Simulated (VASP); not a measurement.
# Li16HF16 (a cell with a defect) in VASP: notebook

Li16HF16 (a cell with a defect) is run at these levels: HSE06, r2SCAN; tasks: single point, relaxation of the atoms.

All numbers are computed with VASP 6.6.1; they aren't measurements. Logs are shortened: lines on timing, memory, paths and dates and some standing lists are left out, and cuts for length are marked.

**1. The cell of the first run**

The cell holds a defect, 33 atoms: a = 6.977 Å, b = 6.977 Å, c = 6.977 Å, α = 109.47°, β = 109.47°, γ = 109.47°.

**2. Single point, HSE06**

POSCAR

```
Li16HF16
1.0
   -4.0280000000      4.0280000000      4.0280000000
    4.0280000000     -4.0280000000      4.0280000000
    4.0280000000      4.0280000000     -4.0280000000
H F Li
1 16 16
Direct
    0.5000000000      0.8750000000      0.1250000000
    0.5000000000      0.7753056703      0.2246943297
    0.5000000000     -0.0253056703      0.0253056703
    0.5000000000      0.2471382519      0.7528617481
    0.7459138511      0.4979569256      0.2479569256
    0.5000000000      0.5028617481      0.4971382519
    0.7536288759      0.7513979759      0.0013979759
    0.7459138511     -0.0020430744      0.7479569256
    0.0046748867      0.2549787768      0.2496961098
    0.7536288759      0.2522309000      0.5022309000
   -0.0046748867      0.4950212232      0.0003038902
   -0.0046748867      0.7503038902      0.7450212232
    0.2463711241     -0.0013979759      0.2486020241
    0.0046748867     -0.0003038902      0.5049787768
    0.2540861489      0.2520430744      0.0020430744
    0.2463711241      0.4977691000      0.7477691000
    0.2540861489      0.7520430744      0.5020430744
    0.0000000000      0.2479971208      0.7520028792
    0.0000000000      0.5020028792      0.4979971208
    0.0000000000      0.7479971208      0.2520028792
    0.2398920956     -0.0005969643      0.7404890600
    0.0000000000      0.0020028792     -0.0020028792
    0.2602065547      0.2551032774      0.5051032774
    0.2398920956      0.4904890600      0.2494030357
    0.5000000000      0.7403392508      0.7401791102
    0.1819113496      0.7159556748     -0.0340443252
    0.5000000000      0.0096607492      0.5098208898
    0.5000000000      0.2598208898      0.2596607492
    0.7397934453      0.4948967226      0.7448967226
    0.5000000000      0.4901791102     -0.0096607492
    0.7601079044      0.7505969643      0.5095109400
    0.8180886504      0.0340443252      0.2840443252
    0.7601079044      0.2595109400      0.0005969643
```

INCAR.step1

```
SYSTEM = Li16HF16
ALGO = Normal
EDIFF = 1E-5
ENCUT = 520
GGA = PE
ISIF = 2
ISMEAR = -1
LASPH = .True.
LCHARG = .False.
LREAL = Auto
LUSENCCL = .False.
LWAVE = .True.
NBANDS = 102
NELECT = 160.0
NELM = 100
PREC = Accurate
SIGMA = 0.01
```

INCAR.step2

```
SYSTEM = Li16HF16
ALGO = Normal
EDIFF = 1E-7
ENCUT = 520
GGA = PE
HFSCREEN = 0.2079
ISIF = 2
ISMEAR = -1
ISTART = 1
LASPH = .True.
LCHARG = .False.
LHFCALC = .True.
LREAL = Auto
LUSENCCL = .False.
LWAVE = .False.
NBANDS = 102
NELECT = 160.0
NELM = 100
PREC = Accurate
PRECFOCK = Fast
SIGMA = 0.01
```

KPOINTS

```
k-points
0
Gamma
  1 1 1
  0 0 0
```

Potentials or basis: VASP PAW PBE potentials, release 64 (H, F, Li_sv).

The run is started by

```bash
> cat potpaw_PBE.64/H/POTCAR potpaw_PBE.64/F/POTCAR potpaw_PBE.64/Li_sv/POTCAR > POTCAR
> cp INCAR.step1 INCAR
> mpirun -np 1 vasp_gam > vasp.out
> cp INCAR.step2 INCAR
> mpirun -np 1 vasp_gam > vasp.out
```

OUTCAR:

```text
SYSTEM = Li16HF16
   EDIFF = 1E-7
   ENCUT = 520
   GGA = PE
   HFSCREEN = 0.2079
   ISIF = 2
   ISMEAR = -1
   ISTART = 1
   LASPH = .True.
   LHFCALC = .True.
   LREAL = Auto
   NELECT = 160.0
   NELM = 100
   PREC = Accurate
   PRECFOCK = Fast

 ion  position               nearest neighbor table
   1  0.500  0.875  0.125-   2 1.14   3 1.14
   2  0.500  0.775  0.225-   1 1.14  27 2.11  30 2.11  26 2.14  32 2.14
   3  0.500  0.975  0.025-   1 1.14  25 2.11  28 2.11  26 2.14  32 2.14
   4  0.500  0.247  0.753-  27 1.94  30 1.94  23 2.00  29 2.00  21 2.00  33 2.00
   5  0.746  0.498  0.248-  28 2.00  30 2.00  19 2.01  20 2.01  31 2.02  33 2.02
   6  0.500  0.503  0.497-  25 1.94  28 1.94  29 2.00  23 2.00  31 2.00  24 2.00
   7  0.754  0.751  0.001-  29 2.01  22 2.02  20 2.02  25 2.03  30 2.03  32 2.05
   8  0.746  0.998  0.748-  27 2.00  25 2.00  22 2.01  18 2.01  33 2.02  31 2.02
   9  0.005  0.255  0.250-  32 1.80  24 1.90  33 2.01  22 2.01  19 2.01  23 2.06
[... 9 lines left out ...]
  19  0.000  0.502  0.498-   9 2.01  12 2.01   5 2.01  17 2.01  10 2.02  16 2.02
  20  0.000  0.748  0.252-  11 2.01  14 2.01  17 2.01   5 2.01   7 2.02  13 2.02
  21  0.240  0.999  0.740-  14 1.90   4 2.00  12 2.01  15 2.02  17 2.02
  22  0.000  0.002  0.998-   9 2.01  12 2.01   8 2.01  15 2.01  13 2.02   7 2.02
  23  0.260  0.255  0.505-   4 2.00   6 2.00  16 2.01  13 2.01   9 2.06  14 2.06  32 2.52
  24  0.240  0.490  0.249-   9 1.90   6 2.00  11 2.01  17 2.02  15 2.02
  25  0.500  0.740  0.740-   6 1.94  17 2.00   8 2.00   7 2.03  16 2.03   3 2.11
  26  0.182  0.716  0.966-  11 1.80  12 1.80  13 2.05  16 2.05   2 2.14   3 2.14  29 2.52
  27  0.500  0.010  0.510-   4 1.94   8 2.00  17 2.00  13 2.03  10 2.03   2 2.11
  28  0.500  0.260  0.260-   6 1.94   5 2.00  15 2.00  13 2.03  10 2.03   3 2.11
  29  0.740  0.495  0.745-   6 2.00   4 2.00  10 2.01   7 2.01  11 2.06  12 2.06  26 2.52
  30  0.500  0.490  0.990-   4 1.94  15 2.00   5 2.00   7 2.03  16 2.03   2 2.11
  31  0.760  0.751  0.510-  12 1.90   6 2.00  14 2.01   5 2.02   8 2.02
  32  0.818  0.034  0.284-   9 1.80  14 1.80  10 2.05   7 2.05   2 2.14   3 2.14  23 2.52
  33  0.760  0.260  0.001-  11 1.90   4 2.00   9 2.01   8 2.02   5 2.02

  LATTYP: Found a body centered cubic cell.
 ALAT       =     8.0560000000

  Lattice vectors:

 A1 = (  -4.0280000000,   4.0280000000,   4.0280000000)
 A2 = (   4.0280000000,  -4.0280000000,   4.0280000000)
 A3 = (   4.0280000000,   4.0280000000,  -4.0280000000)

Analysis of symmetry for initial positions (statically):
=====================================================================
 Subroutine PRICEL returns:
 Original cell was already a primitive cell.

 Routine SETGRP: Setting up the symmetry group for a
 body centered cubic supercell.

 Subroutine GETGRP returns: Found  8 space group operations
 (whereof  2 operations were pure point group operations)
 out of a pool of 48 trial point group operations.

The static configuration has the point symmetry C_2 .
 The point group associated with its full space group is D_2h.

Analysis of symmetry for dynamics (positions and initial velocities):
=====================================================================
 Subroutine PRICEL returns:
 Original cell was already a primitive cell.

 Routine SETGRP: Setting up the symmetry group for a
 body centered cubic supercell.

 Subroutine GETGRP returns: Found  8 space group operations
 (whereof  2 operations were pure point group operations)
 out of a pool of 48 trial point group operations.

The dynamic configuration has the point symmetry C_2 .
 The point group associated with its full space group is D_2h.

 Subroutine INISYM returns: Found  8 space group operations
 (whereof  2 operations are pure point group operations),
 and found     1 'primitive' translations

----------------------------------------------------------------------------------------

                                     Primitive cell

  volume of cell :     261.4137

  direct lattice vectors                    reciprocal lattice vectors
    -4.028000000  4.028000000  4.028000000     0.000000000  0.124131082  0.124131082
     4.028000000 -4.028000000  4.028000000     0.124131082  0.000000000  0.124131082
     4.028000000  4.028000000 -4.028000000     0.124131082  0.124131082  0.000000000

  length of vectors
     6.976700653  6.976700653  6.976700653     0.175547860  0.175547860  0.175547860

  position of ions in fractional coordinates (direct lattice)
     0.500000000  0.875000000  0.125000000
     0.500000000  0.775305670  0.224694330
     0.500000000  0.974694330  0.025305670
     0.500000000  0.247138252  0.752861748
     0.745913851  0.497956926  0.247956926
     0.500000000  0.502861748  0.497138252
[... 25 lines left out ...]
     0.818088650  0.034044325  0.284044325
     0.760107904  0.259510940  0.000596964

  ion indices of the primitive-cell ions
   primitive index   ion index
                 1           1
                 2           2
                 3           3
                 4           4
                 5           5
                 6           6
[... 25 lines left out ...]
                32          32
                33          33

----------------------------------------------------------------------------------------

 KPOINTS: k-points

Automatic generation of k-mesh.
 Grid dimensions read from file:
 generate k-points for:    1    1    1

 Generating k-lattice:

  Cartesian coordinates                     Fractional coordinates (reciprocal lattice)
     0.000000000  0.124131082  0.124131082     1.000000000  0.000000000  0.000000000
     0.124131082  0.000000000  0.124131082     0.000000000  1.000000000  0.000000000
     0.124131082  0.124131082  0.000000000     0.000000000  0.000000000  1.000000000

  Length of vectors
     0.175547860  0.175547860  0.175547860

  Shift w.r.t. Gamma in fractional coordinates (k-lattice)
     0.000000000  0.000000000  0.000000000

 Subroutine IBZKPT returns following result:
 ===========================================

 Found      1 irreducible k-points:

 Following reciprocal coordinates:
            Coordinates               Weight
  0.000000  0.000000  0.000000      1.000000
   k-points           NKPTS =      1   k-points in BZ     NKDIM =      1   number of bands    NBANDS=    102
   number of dos      NEDOS =    301   number of ions     NIONS =     33
   total plane-waves  NPLWV = 157464
   dimension x,y,z NGX =    54 NGY =   54 NGZ =   54
   dimension x,y,z NGXF=   108 NGYF=  108 NGZF=  108
   ions per type =               1  16  16
   NGX,Y,Z   is equivalent  to a cutoff of  12.87, 12.87, 12.87 a.u.
   NGXF,Y,Z  is equivalent  to a cutoff of  25.74, 25.74, 25.74 a.u.
 SYSTEM =  Li16HF16
   PREC   = accura    normal or accurate (medium, high low for compatibility)
   ISTART =      1    job   : 0-new  1-cont  2-samecut
   ICHARG =      0    charge: 1-file 2-atom 10-const
   ISPIN  =      1    spin polarized calculation?
   LNONCOLLINEAR =      F non collinear calculations
   LSORBIT =      F    spin-orbit coupling
   LASPH  =      T    aspherical Exc in radial PAW
   ENCUT  =  520.0 eV  38.22 Ry    6.18 a.u.  12.97 12.97 12.97*2*pi/ulx,y,z
   NELM   =    100;   NELMIN=  2; NELMDL=  0     # of ELM steps
   EDIFF  = 0.1E-06   stopping-criterion for ELM
   LREAL  =      T    real-space projection
   EDIFFG = 0.1E-05   stopping-criterion for IOM
   NSW    =      0    number of steps for IOM
   IBRION =     -1    ionic relax: 0-MD 1-quasi-New 2-CG
   NFREE  =      0    steps in history (QN), initial steepest desc. (CG)
   ISIF   =      2    stress and relaxation
   ISYM   =      3    0-nonsym 1-usesym 2-fastsym
   POTIM  = 0.5000    time-step for ionic-motion
   TEBEG  =    0.0;   TEEND  =   0.0 temperature during run
   PSTRESS=    0.0 pullay stress
   NELECT =     160.0000    total number of electrons
   NUPDOWN=      -1.0000    fix difference up-down
   EMIN   =  10.00;   EMAX   =-10.00  energy-range for DOS
   EFERMI =   0.00;   METHOD = LEGACY
   ISMEAR =    -1;   SIGMA  =   0.01  broadening in eV -4-tet -1-fermi 0-gaus
   EFERMI_NEDOS =   21; number of points for ismear=-14 and -15
   IALGO  =     38    algorithm
   IMIX   =      1    mixing-type and parameters
     AMIX     =   0.40;   BMIX     =  1.00
     AMIX_MAG =   1.60;   BMIX_MAG =  1.00
  volume/ion in A,a.u.               =       7.92        53.46
  Fermi-wavevector in a.u.,A,eV,Ry     =   1.389970  2.626662 26.286674  1.932016
  Thomas-Fermi vector in A             =   2.513950
   LORBIT       =      0    0 simple, 1 ext, 2 COOP (PROOUT), +10 PAW based schemes
   GGA     = PE    functional components
   LHFCALC =     T    Hartree Fock is set to
   PRECFOCK=fast      Normal, Fast or Accurate (Low or Medium for compatibility)
   ENCUT4O =  -1.0   cutoff for four orbital integrals eV
   NKREDX  =     1    reduce k-point grid by
   NKREDY  =     1    reduce k-point grid by
   NKREDZ  =     1    reduce k-point grid by
   AEXX    =    0.2500 exact exchange contribution
   HFSCREEN=    0.2079 screening length (either q_TF or 0.3 A-1)
   HFSCREENC=   0.2079 screening length for correlation (either q_TF or 0.3 A-1)
   ENCUTFOCK=  -1.0 apply spherical cutoff to Coloumb kernel
   IVDW    =     0    specifies the selected vdW correction
   LEPSILON=     F    determine dielectric tensor
   LRPA    =     F    only Hartree local field effects (RPA)
 non-spin polarized calculation
  energy-cutoff  :      520.00
  volume of cell :      261.41
 maximum number of plane-waves:      3506
 NGX is ok and might be reduce to    50
  NGX = 28; NGY = 28; NGZ = 28

 number of electron     160.0000049 magnetization

 Free energy of the ion-electron system (eV)
  ---------------------------------------------------
  ext. energy  EPLUGINS =         0.00000000
  ---------------------------------------------------
  free energy    TOTEN  =      -188.03420947 eV

  energy without entropy =     -188.03420947  energy(sigma->0) =     -188.03420947

 E-fermi :  -2.2883     XC(G=0):  -8.1419

 val. band max:       -2.6482571906   @ k =   0.0000   0.0000   0.0000
 cond. band min:       8.4540723945   @ k =   0.0000   0.0000   0.0000
 fundamental gap:     11.1023295851
 Fermi energy:        -2.2882522664

 k-point     1 :       0.0000    0.0000    0.0000
  band No.  band energies     occupation
      1     -45.7545      2.00000
      2     -45.7504      2.00000
      3     -45.5782      2.00000
      4     -45.5665      2.00000
      5     -45.5581      2.00000
      6     -45.5537      2.00000
[... 84 lines left out ...]
     91      11.9879      0.00000
     92      12.0134      0.00000
 [bands above 92 left out]

------------------------ aborting loop because EDIFF is reached ----------------------------------------

  FORCE on cell =-STRESS in cart. coord.  units (eV):
  Direction    XX          YY          ZZ          XY          YZ          ZX
  --------------------------------------------------------------------------------------
  -------------------------------------------------------------------------------------
  Total       -7.1113081     -4.9417965     -4.9417965     -0.0000000      2.5585310      0.0000000
  in kB      -43.5844630    -30.2877534    -30.2877534     -0.0000000     15.6809687      0.0000000
  external PRESSURE =     -34.7199899 kB  Pullay stress =       0.0000000 kB

 VOLUME and BASIS-vectors are now :
 -----------------------------------------------------------------------------
  energy-cutoff  :      520.00
  volume of cell :      261.41
      direct lattice vectors                 reciprocal lattice vectors
    -4.028000000  4.028000000  4.028000000     0.000000000  0.124131082  0.124131082
     4.028000000 -4.028000000  4.028000000     0.124131082  0.000000000  0.124131082
     4.028000000  4.028000000 -4.028000000     0.124131082  0.124131082  0.000000000

 POSITION                                       TOTAL-FORCE (eV/Angst)
 -----------------------------------------------------------------------------------
      2.01400     -1.00700      5.03500         0.000000     -0.000000      0.000000
      2.01400     -0.20386      4.23186         0.000000      0.098296     -0.098296
      2.01400     -1.81014      5.83814         0.000000     -0.098296      0.098296
      2.01400      4.05105     -0.02305         0.000000      0.000279     -0.000279
      0.00000      1.99754      4.01154         0.000000      0.003799      0.003799
      2.01400      1.99095      2.03705         0.000000     -0.000279      0.000279
[... 25 lines left out ...]
     -2.01400      4.30226      2.28826        -0.000000     -0.023311     -0.023311
     -2.01400      2.01881      4.10462        -0.000000     -0.002755     -0.008075
 -----------------------------------------------------------------------------------
    total drift:                               -0.000002      0.001422     -0.001423

  FREE ENERGIE OF THE ION-ELECTRON SYSTEM (eV)
  ---------------------------------------------------
  free  energy   TOTEN  =      -188.0342094717 eV

  energy  without entropy=     -188.0342094717  energy(sigma->0) =     -188.03420947
```

Wall time 3.6 min (1 × NVIDIA H100 80GB with 1 thread of AMD EPYC 7R13 (Zen 3), shared host); peak memory 1.4 GiB.

What came out:

```yaml
Free_energy: -188.0342 eV
Largest_force: 0.139 eV/Å
```

Forces in eV/Å, atoms in the order of the input:
```
H    0.000  0.000  0.000
F    0.000  0.098 -0.098
F    0.000 -0.098  0.098
F    0.000  0.000  0.000
F    0.000  0.004  0.004
F    0.000  0.000  0.000
F   -0.009  0.000  0.000
F    0.000  0.004  0.004
F    0.000 -0.004  0.023
F    0.009  0.000  0.000
F    0.000  0.004 -0.023
F    0.000 -0.023  0.004
F    0.009  0.000  0.000
F    0.000  0.023 -0.004
F    0.000 -0.004 -0.004
F   -0.009  0.000  0.000
F    0.000 -0.004 -0.004
Li   0.000 -0.003  0.003
Li   0.000  0.003 -0.003
Li   0.000 -0.003  0.003
Li   0.000  0.008  0.003
Li   0.000  0.003 -0.003
Li   0.000  0.000  0.000
Li   0.000  0.003  0.008
Li   0.013 -0.002  0.002
Li   0.000  0.023  0.023
Li  -0.013  0.002 -0.002
Li  -0.013 -0.002  0.002
Li   0.000  0.000  0.000
Li   0.013  0.002 -0.002
Li   0.000 -0.008 -0.003
Li   0.000 -0.023 -0.023
Li   0.000 -0.003 -0.008
```

Caveat: the k points lie up to 1.10 Å⁻¹ apart; the cell carries a net charge on a neutralising background, which shifts energy and pressure; the cell is charged against a uniform background, so pressure and absolute levels hang on convention; the cutoff is under 1.25 times the usual one of these potentials, so pressure, stress and relaxed cells hold a basis-set (Pulay) error; the PAW data sets were made with another functional, which shifts forces and pressure a little.

(Continued in part 2 of 2.)
